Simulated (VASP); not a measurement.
# Ga10WO18 (a cell with a defect) in VASP: settings compared

The runs below take Ga10WO18 (a cell with a defect) through single point, with PBE, r2SCAN.

Program: VASP 6.6.1. These are calculated values, not measurements. Logs are shortened: lines on timing, memory, paths and dates and some standing lists are left out, and cuts for length are marked.

### 1 The cell of the first run

The cell holds a defect, 29 atoms: a = 9.250 Å, b = 5.877 Å, c = 6.416 Å, α = 103.29°, β = 103.90°, γ = 90.00°.

### 2 Single point, PBE, collinear spin

The input, INCAR:

```
PREC = Accurate
ENCUT = 520
EDIFF = 1E-6
ISMEAR = 0
SIGMA = 0.01
LREAL = False
LASPH = True
NELM = 200
ALGO = Normal
ISIF = 2
LWAVE = False
LCHARG = False
ISPIN = 2
MAGMOM = 0.37 0.01 0 0 0 0 0 0 0 0 0 0.02 0 0.01 0.01 0.01 -0.02 0 0 0 0 0 0 0 0 0 0 0 0.06
LORBIT = 11
NUPDOWN = 1.0
LMAXMIX = 4
GGA = PE
NELECT = 253.0
NBANDS = 150
GGA_COMPAT = False
```

The input, KPOINTS:

```
Automatic mesh
0
Gamma
  1 1 1
  0.25 0.25 0.25
```

The input, POSCAR:

```
Ga10WO18
1.0
    0.0000000000      9.2496621786      0.0000000000
   -1.3977182419      0.0000000000      5.7085775531
    6.2279771498     -1.5416103631      0.0067278629
W Ga O
1 10 18
Direct
    0.1296326960      0.6951565537      0.6877572022
    0.2259742943      0.3087655521      0.3206507900
    0.3132924127      0.2383510585      0.8504558751
    0.0234879945      0.8015279996      0.1719612425
    0.5535631002      0.3090301237      0.3302397361
    0.6396257592      0.1926747041      0.8084368453
    0.3791637466      0.7845529726      0.2138911072
    0.7607978260      0.6843288589      0.6777841660
    0.8812993772      0.3142102676      0.3108471778
    0.9696238482      0.2087963773      0.8184860357
    0.6887527383      0.7895081997      0.1752016616
    0.1720849770      0.7420106878      0.0143994714
    0.1630861005      0.2533565194      0.9977259102
    0.2509156812      0.4243598769      0.6515741317
    0.0632276888      0.5770964191      0.3484828790
    0.0518820603      0.1134436441      0.3190900693
    0.2495696929      0.9279754393      0.6765791026
    0.4965813516      0.7432404761      0.0226666739
    0.5071439931      0.2439808909      0.9937147986
    0.6293608069      0.4167870872      0.6456880089
    0.3852682649      0.5235655131      0.3241704135
    0.3858648412      0.0991803012      0.3456504622
    0.6225126193      0.9028571782      0.6333776875
    0.8307113217      0.7434002846      0.0036156742
    0.8352883556      0.2609227646      0.9918023073
    0.9527985617      0.4403708801      0.6545492410
    0.7341816520      0.5604036697      0.3447983155
    0.7255049045      0.1056953947      0.3170811232
    0.9487097769      0.8889735307      0.6830415188
```

Potentials or basis: VASP PAW PBE potentials, release 64 (W_sv, Ga_d, O).

Command:

```
$ cat potpaw_PBE.64/W_sv/POTCAR potpaw_PBE.64/Ga_d/POTCAR potpaw_PBE.64/O/POTCAR > POTCAR
$ mpirun -np 1 vasp_std > vasp.out
```

OUTCAR:

```text
PREC = Accurate
   ENCUT = 520
   EDIFF = 1E-6
   ISMEAR = 0
   LREAL = False
   LASPH = True
   NELM = 200
   ISIF = 2
   ISPIN = 2
   LORBIT = 11
   NUPDOWN = 1.0
   GGA = PE
   NELECT = 253.0

 ion  position               nearest neighbor table
   1  0.130  0.695  0.688-  17 1.79  14 1.95  12 1.99  29 2.02  15 2.06  26 2.16   2 3.17
   2  0.226  0.309  0.321-  22 1.93  21 1.93  13 1.96  16 1.97  14 2.03  15 2.19   1 3.17
   3  0.313  0.238  0.850-  19 1.80  13 1.85  14 1.86  17 1.92
   4  0.023  0.802  0.172-  24 1.84  16 1.85  12 1.88  15 1.91
   5  0.554  0.309  0.330-  20 1.93  28 2.00  21 2.00  22 2.02  19 2.04  27 2.20
   6  0.640  0.193  0.808-  23 1.80  20 1.85  19 1.88  25 1.89
   7  0.379  0.785  0.214-  18 1.80  21 1.83  22 1.84  12 2.01
   8  0.761  0.684  0.678-  23 1.83  20 1.93  24 1.98  27 2.05  29 2.10  26 2.29
   9  0.881  0.314  0.311-  28 1.91  25 1.94  16 1.97  27 2.00  26 2.10  15 2.22
  10  0.970  0.209  0.818-  25 1.84  13 1.86  29 1.87  26 1.89
  11  0.689  0.790  0.175-  18 1.80  28 1.86  24 1.89  27 1.90
  12  0.172  0.742  0.014-   4 1.88   1 1.99   7 2.01
  13  0.163  0.253  0.998-   3 1.85  10 1.86   2 1.96
  14  0.251  0.424  0.652-   3 1.86   1 1.95   2 2.03
  15  0.063  0.577  0.348-   4 1.91   1 2.06   2 2.19   9 2.22
  16  0.052  0.113  0.319-   4 1.85   9 1.97   2 1.97
  17  0.250  0.928  0.677-   1 1.79   3 1.92
  18  0.497  0.743  0.023-  11 1.80   7 1.80
  19  0.507  0.244  0.994-   3 1.80   6 1.88   5 2.04
  20  0.629  0.417  0.646-   6 1.85   5 1.93   8 1.93
  21  0.385  0.524  0.324-   7 1.83   2 1.93   5 2.00
  22  0.386  0.099  0.346-   7 1.84   2 1.93   5 2.02
  23  0.623  0.903  0.633-   6 1.80   8 1.83
  24  0.831  0.743  0.004-   4 1.84  11 1.89   8 1.98
  25  0.835  0.261  0.992-  10 1.84   6 1.89   9 1.94
  26  0.953  0.440  0.655-  10 1.89   9 2.10   1 2.16   8 2.29
  27  0.734  0.560  0.345-  11 1.90   9 2.00   8 2.05   5 2.20
  28  0.726  0.106  0.317-  11 1.86   9 1.91   5 2.00
  29  0.949  0.889  0.683-  10 1.87   1 2.02   8 2.10

  LATTYP: Found a triclinic cell.
 ALAT       =     5.8771995001
 B/A-ratio  =     1.6412011400
 C/A-ratio  =     2.7541529841
 COS(alpha) =     0.0064926566
 COS(beta)  =     0.5439765010
 COS(gamma) =     0.7621873503

  Lattice vectors:

 A1 = (   1.3977182419,   0.0000000000,  -5.7085775531)
 A2 = (   7.6256953917,  -1.5416103631,  -5.7018496902)
 A3 = (  -9.6605178158,  -6.1664414524, -11.4306108320)

Analysis of symmetry for initial positions (statically):
=====================================================================
 Subroutine PRICEL returns:
 Original cell was already a primitive cell.

 Routine SETGRP: Setting up the symmetry group for a
 triclinic supercell.

 Subroutine GETGRP returns: Found  1 space group operations
 (whereof  1 operations were pure point group operations)
 out of a pool of  2 trial point group operations.

The static configuration has the point symmetry C_1 .

Analysis of symmetry for dynamics (positions and initial velocities):
=====================================================================
 Subroutine PRICEL returns:
 Original cell was already a primitive cell.

 Routine SETGRP: Setting up the symmetry group for a
 triclinic supercell.

 Subroutine GETGRP returns: Found  1 space group operations
 (whereof  1 operations were pure point group operations)
 out of a pool of  2 trial point group operations.

The dynamic configuration has the point symmetry C_1 .

Analysis of structural, dynamic, and magnetic symmetry:
=====================================================================
 Subroutine PRICEL returns:
 Original cell was already a primitive cell.

 Routine SETGRP: Setting up the symmetry group for a
 triclinic supercell.

 Subroutine GETGRP returns: Found  1 space group operations
 (whereof  1 operations were pure point group operations)
 out of a pool of  2 trial point group operations.

The overall configuration has the point symmetry C_1 .

 Subroutine INISYM returns: Found  1 space group operations
 (whereof  1 operations are pure point group operations),
 and found     1 'primitive' translations

----------------------------------------------------------------------------------------

                                     Primitive cell

  volume of cell :     328.9392
[... 106 lines left out ...]
   ions per type =               1  10  18
   NGX,Y,Z   is equivalent  to a cutoff of  12.58, 13.58, 12.44 a.u.
   NGXF,Y,Z  is equivalent  to a cutoff of  25.16, 27.16, 24.87 a.u.
 SYSTEM =  unknown system
   PREC   = accura    normal or accurate (medium, high low for compatibility)
   ISTART =      0    job   : 0-new  1-cont  2-samecut
   ICHARG =      2    charge: 1-file 2-atom 10-const
   ISPIN  =      2    spin polarized calculation?
   LNONCOLLINEAR =      F non collinear calculations
   LSORBIT =      F    spin-orbit coupling
   LASPH  =      T    aspherical Exc in radial PAW
   ENCUT  =  520.0 eV  38.22 Ry    6.18 a.u.  17.20 10.93 11.93*2*pi/ulx,y,z
   NELM   =    200;   NELMIN=  2; NELMDL= -5     # of ELM steps
   EDIFF  = 0.1E-05   stopping-criterion for ELM
   LREAL  =      F    real-space projection
   EDIFFG = 0.1E-04   stopping-criterion for IOM
   NSW    =      0    number of steps for IOM
   IBRION =     -1    ionic relax: 0-MD 1-quasi-New 2-CG
   NFREE  =      0    steps in history (QN), initial steepest desc. (CG)
   ISIF   =      2    stress and relaxation
   ISYM   =      2    0-nonsym 1-usesym 2-fastsym
   POTIM  = 0.5000    time-step for ionic-motion
   TEBEG  =    0.0;   TEEND  =   0.0 temperature during run
   PSTRESS=    0.0 pullay stress
   NELECT =     253.0000    total number of electrons
   NUPDOWN=       1.0000    fix difference up-down
   EMIN   =  10.00;   EMAX   =-10.00  energy-range for DOS
   EFERMI =   0.00;   METHOD = LEGACY
   ISMEAR =     0;   SIGMA  =   0.01  broadening in eV -4-tet -1-fermi 0-gaus
   EFERMI_NEDOS =   21; number of points for ismear=-14 and -15
   IALGO  =     38    algorithm
   IMIX   =      4    mixing-type and parameters
     AMIX     =   0.40;   BMIX     =  1.00
     AMIX_MAG =   1.60;   BMIX_MAG =  1.00
  volume/ion in A,a.u.               =      11.34        76.54
  Fermi-wavevector in a.u.,A,eV,Ry     =   1.499949  2.834492 30.611022  2.249847
  Thomas-Fermi vector in A             =   2.611513
   LORBIT       =     11    0 simple, 1 ext, 2 COOP (PROOUT), +10 PAW based schemes
   GGA     = PE    functional components
   LHFCALC =     F    Hartree Fock is set to
   AEXX    =    0.0000 exact exchange contribution
   IVDW    =     0    specifies the selected vdW correction
   LEPSILON=     F    determine dielectric tensor
   LRPA    =     F    only Hartree local field effects (RPA)
 spin polarized calculation
 Gauss-broadening in eV      SIGMA  =   0.01
  energy-cutoff  :      520.00
  volume of cell :      328.94
 maximum number of plane-waves:      8866
 NGX is ok and might be reduce to    70
   NGX = 35   NGY = 21   NGZ = 23

 number of electron     252.9999992 magnetization       0.9999706

 Free energy of the ion-electron system (eV)
  ---------------------------------------------------
  ext. energy  EPLUGINS =         0.00000000
  ---------------------------------------------------
  free energy    TOTEN  =      -177.26613046 eV

  energy without entropy =     -177.26613046  energy(sigma->0) =     -177.26613046

 E-fermi :   3.9191     XC(G=0): -11.1757

 val. band max:        5.4400695156   @ k =   0.2500   0.2500   0.2500
 cond. band min:       6.0992053978   @ k =   0.2500   0.2500   0.2500
 fundamental gap:      0.6591358822
 Fermi energy:         5.5339440520

 spin component 1

 k-point     1 :       0.2500    0.2500    0.2500
  band No.  band energies     occupation
      1     -71.0133      1.00000
      2     -35.6104      1.00000
      3     -35.2501      1.00000
      4     -35.1720      1.00000
      5     -15.4314      1.00000
      6     -15.0796      1.00000
[... 130 lines left out ...]
    137       9.9806      0.00000
    138      10.1033      0.00000
 Fermi energy:         3.9191108686

 spin component 2

 k-point     1 :       0.2500    0.2500    0.2500
  band No.  band energies     occupation
      1     -70.6334      1.00000
      2     -35.4024      1.00000
      3     -34.6093      1.00000
      4     -34.5119      1.00000
      5     -15.4124      1.00000
      6     -15.0735      1.00000
[... 130 lines left out ...]
    137      10.0073      0.00000
    138      10.1380      0.00000
 [bands above 138 left out]

------------------------ aborting loop because EDIFF is reached ----------------------------------------

  FORCE on cell =-STRESS in cart. coord.  units (eV):
  Direction    XX          YY          ZZ          XY          YZ          ZX
  --------------------------------------------------------------------------------------
  -------------------------------------------------------------------------------------
  Total       17.5399751     16.9758371     20.7458928     -0.9046643     -1.1478796      0.1179726
  in kB       85.4326569     82.6848875    101.0478484     -4.4063846     -5.5910229      0.5746139
  external PRESSURE =      89.7217976 kB  Pullay stress =       0.0000000 kB

 VOLUME and BASIS-vectors are now :
 -----------------------------------------------------------------------------
  energy-cutoff  :      520.00
  volume of cell :      328.94
      direct lattice vectors                 reciprocal lattice vectors
     0.000000000  9.249662179  0.000000000     0.026753887  0.108112056  0.006550563
    -1.397718242  0.000000000  5.708577553    -0.000189185  0.000000000  0.175128666
     6.227977150 -1.541610363  0.006727863     0.160523321  0.000000000  0.039303377

 POSITION                                       TOTAL-FORCE (eV/Angst)
 -----------------------------------------------------------------------------------
      3.31170      0.13881      3.97298         0.036012     -0.193710     -0.162258
      1.56544      1.59587      1.76477         0.009163     -0.005184      0.000497
      4.96347      1.58678      1.36637        -0.009254      0.026908      0.014060
     -0.04934     -0.04784      4.57674         0.007494     -0.005609     -0.000467
      1.62479      4.61117      1.76634        -0.003859      0.008098      0.001733
      4.76562      4.67003      1.10534        -0.014939     -0.014318     -0.006734
[... 21 lines left out ...]
      1.82704      6.22186      0.60550         0.016520      0.003334     -0.014627
      3.01143      7.72226      5.07937        -0.023773     -0.053692      0.033821
 -----------------------------------------------------------------------------------
    total drift:                                0.005186     -0.001176      0.001618

  FREE ENERGIE OF THE ION-ELECTRON SYSTEM (eV)
  ---------------------------------------------------
  free  energy   TOTEN  =      -177.2661304642 eV

  energy  without entropy=     -177.2661304642  energy(sigma->0) =     -177.26613046

 total charge

# of ion       s       p       d       tot
------------------------------------------
    1        2.364   6.446   3.159  11.969
    2        0.670   0.725  10.252  11.647
    3        0.735   0.833  10.257  11.825
    4        0.738   0.832  10.248  11.819
    5        0.663   0.683  10.217  11.562
    6        0.741   0.859  10.270  11.869
[... 21 lines left out ...]
   28        1.556   3.511   0.000   5.067
   29        1.560   3.498   0.000   5.057
--------------------------------------------------
tot         37.537  77.475 105.654 220.666

 magnetization (x)

# of ion       s       p       d       tot
------------------------------------------
    1        0.009   0.007   0.742   0.758
    2        0.009   0.004   0.001   0.015
    3        0.006   0.006   0.001   0.013
    4        0.005   0.008   0.001   0.014
    5        0.000   0.000   0.000   0.000
    6       -0.000   0.000  -0.000   0.000
[... 21 lines left out ...]
   28        0.000   0.001   0.000   0.001
   29        0.001   0.046   0.000   0.047
--------------------------------------------------
tot          0.041   0.092   0.748   0.881
```

It took 5.4 min on 1 thread of Oxide Virtual Turin-like, shared host; peak memory 0.52 GiB.

Results:

```yaml
Free_energy: -177.2661 eV
Largest_force: 0.329 eV/Å
Net_moment: 1.00 μB per cell
Site_moments: W +0.76; Ga +0.01, +0.00, -0.00 (each value once); O +0.01, +0.00, -0.02, -0.00, +0.05 (each value once) μB
Valence_electrons_inside_the_program's_atomic_spheres: W 11.97; Ga 11.65, 11.82, 11.56, 11.87, 11.85, 11.64, 11.62 (each value once); O 5.07, 5.09, 5.05, 5.06, 5.04, 5.08 (each value once)
```

Forces on the atoms (eV/Å):
```
W    0.036 -0.194 -0.162
Ga   0.009 -0.005  0.000
Ga  -0.009  0.027  0.014
Ga   0.007 -0.006  0.000
Ga  -0.004  0.008  0.002
Ga  -0.015 -0.014 -0.007
Ga   0.032  0.008  0.004
Ga   0.010 -0.004 -0.003
Ga  -0.010  0.008  0.003
Ga  -0.004 -0.014  0.006
Ga   0.004 -0.013  0.003
O    0.078 -0.003  0.004
O    0.003 -0.011  0.000
O    0.017  0.078 -0.095
O   -0.057 -0.001 -0.029
O    0.020  0.000  0.000
O   -0.076  0.215  0.238
O   -0.058 -0.002 -0.014
O    0.017  0.004  0.003
O    0.025 -0.005  0.003
O    0.000 -0.009  0.016
O    0.017 -0.006 -0.014
O   -0.033 -0.025 -0.002
O   -0.009  0.015 -0.007
O    0.013  0.005  0.012
O    0.003 -0.015  0.005
O   -0.012  0.006  0.001
O    0.017  0.003 -0.015
O   -0.024 -0.054  0.034
```

Caveat: the k points lie up to 1.10 Å⁻¹ apart, too coarse for converged energies, forces and pressures; the cell carries a net charge on a neutralising background, which shifts energy and pressure; the cell is charged against a uniform background, so pressure and absolute levels hang on convention; spin-orbit coupling is left out, which moves the levels of the heavy elements; the total moment is fixed, so each spin has its own Fermi level and the state may be an excited one.

### 3 Single point, PBE, collinear spin

The input, INCAR:

```
SYSTEM = Ga10WO18
PREC = Accurate
ENCUT = 520
EDIFF = 1E-6
ISMEAR = 0
SIGMA = 0.01
LREAL = .FALSE.
LASPH = .TRUE.
NELM = 200
ALGO = Normal
ISIF = 2
LWAVE = .FALSE.
LCHARG = .FALSE.
ISPIN = 2
MAGMOM = 0 0 0 0 0 0 0 0 0 0 0 0 0 0 0 0 0 0.24 0.05 0.04 0.03 0 0.42 0.01 0.02 0 0.02 0.12 0
LORBIT = 11
NUPDOWN = 1.0
LMAXMIX = 4
GGA = PE
NELECT = 251.0
NBANDS = 150
GGA_COMPAT = .FALSE.
```

KPOINTS is that of step 2.

The input, POSCAR:

```
Ga10WO18
1.0
    0.0000000000      9.2496621786      0.0000000000
   -1.3977182419      0.0000000000      5.7085775531
    6.2279771498     -1.5416103631      0.0067278629
W Ga O
1 10 18
Direct
    0.1263435786      0.7101171157      0.6803498783
    0.2263692603      0.3099747668      0.3182282783
    0.3108610948      0.2522443182      0.8519150836
    0.0230939557      0.8121686116      0.1676861382
    0.5490021660      0.3094974135      0.3292413824
    0.6362530746      0.1922499947      0.8105410282
    0.3759780382      0.7879652267      0.2087283899
    0.7642464314      0.6624594301      0.6782384423
    0.8755025679      0.3045354158      0.3120145759
    0.9679348950      0.2220582779      0.8241596332
    0.6893961216      0.7779143774      0.1710033431
    0.1680390131      0.7466977762      0.0000516484
    0.1606969989      0.2629965174      0.9977171533
    0.2449610161      0.4415284096      0.6546566603
    0.0615465619      0.6011803296      0.3576711610
    0.0529851961      0.1234376960      0.3197382795
    0.2555066354      0.9328373287      0.6816311194
    0.4948952084      0.7301432786      0.0124112943
    0.5045526826      0.2402927190      0.9932058904
    0.6232293951      0.4125377865      0.6455701291
    0.3826363348      0.5277613487      0.3198810578
    0.3843906486      0.0992736984      0.3446031754
    0.6260231293      0.8949675180      0.6318731141
    0.8310532889      0.7418195894      0.0009238211
    0.8309812213      0.2534510478      0.9928015335
    0.9446820024      0.4440639342      0.6509204299
    0.7296315456      0.5521120991      0.3425763635
    0.7201500930      0.0929061484      0.3243531566
    0.9565181413      0.8923055958      0.6861960803
```

Potentials or basis: VASP PAW PBE potentials, release 64 (W_sv, Ga_d, O).

Command:

```
$ cat potpaw_PBE.64/W_sv/POTCAR potpaw_PBE.64/Ga_d/POTCAR potpaw_PBE.64/O/POTCAR > POTCAR
$ mpirun -np 1 vasp_std > vasp.out
```

Run time: 8.4 min. Hardware: 1 thread of Oxide Virtual Turin-like, shared host; peak memory 0.52 GiB.

It converged, with:

```
Free energy                                           : -186.3376 eV
Largest force                                         : 0.393 eV/Å
Net moment                                            : 1.00 μB per cell
Site moments                                          : W -0.00; Ga -0.00, -0.01, +0.00 (each value once); O -0.00, +0.00, +0.22, +0.05, +0.03, +0.02, +0.38, +0.01, +0.10 (each value once) μB
Valence electrons inside the program's atomic spheres : W 11.94; Ga 11.60, 11.74, 11.76, 11.53, 11.80, 11.77, 11.59, 11.57, 11.75, 11.78; O 5.06, 5.08, 5.07, 5.05, 5.04, 4.96, 4.93, 5.01 (each value once)
```

Forces in eV/Å, atoms in the order of the input:
```
W    0.065 -0.210 -0.277
Ga   0.005 -0.011 -0.006
Ga   0.011  0.027  0.023
Ga  -0.003 -0.002  0.022
Ga  -0.002  0.029 -0.005
Ga   0.002 -0.010  0.006
Ga   0.032  0.023  0.020
Ga  -0.012 -0.019  0.004
Ga  -0.022  0.001 -0.014
Ga   0.014 -0.018  0.007
Ga   0.003 -0.023  0.018
O    0.093 -0.008  0.013
O   -0.003 -0.016 -0.008
O    0.031  0.095 -0.105
O   -0.109 -0.004 -0.056
O    0.017  0.012  0.001
O   -0.072  0.266  0.280
O   -0.049 -0.001 -0.013
O    0.006 -0.001 -0.006
O    0.021 -0.016  0.004
O    0.001 -0.013  0.016
O    0.016 -0.008 -0.020
O   -0.031 -0.018 -0.013
O   -0.021  0.014 -0.005
O    0.015  0.013  0.002
O    0.003  0.025  0.032
O   -0.002 -0.004  0.013
O    0.017  0.002 -0.006
O   -0.023 -0.125  0.072
```

Caveat: the k points lie up to 1.10 Å⁻¹ apart, too coarse for converged energies, forces and pressures; the cell carries a net charge on a neutralising background, which shifts energy and pressure; the cell is charged against a uniform background, so pressure and absolute levels hang on convention; spin-orbit coupling is left out, which moves the levels of the heavy elements; the total moment is fixed, so each spin has its own Fermi level and the state may be an excited one.

(Continued in part 2 of 2.)
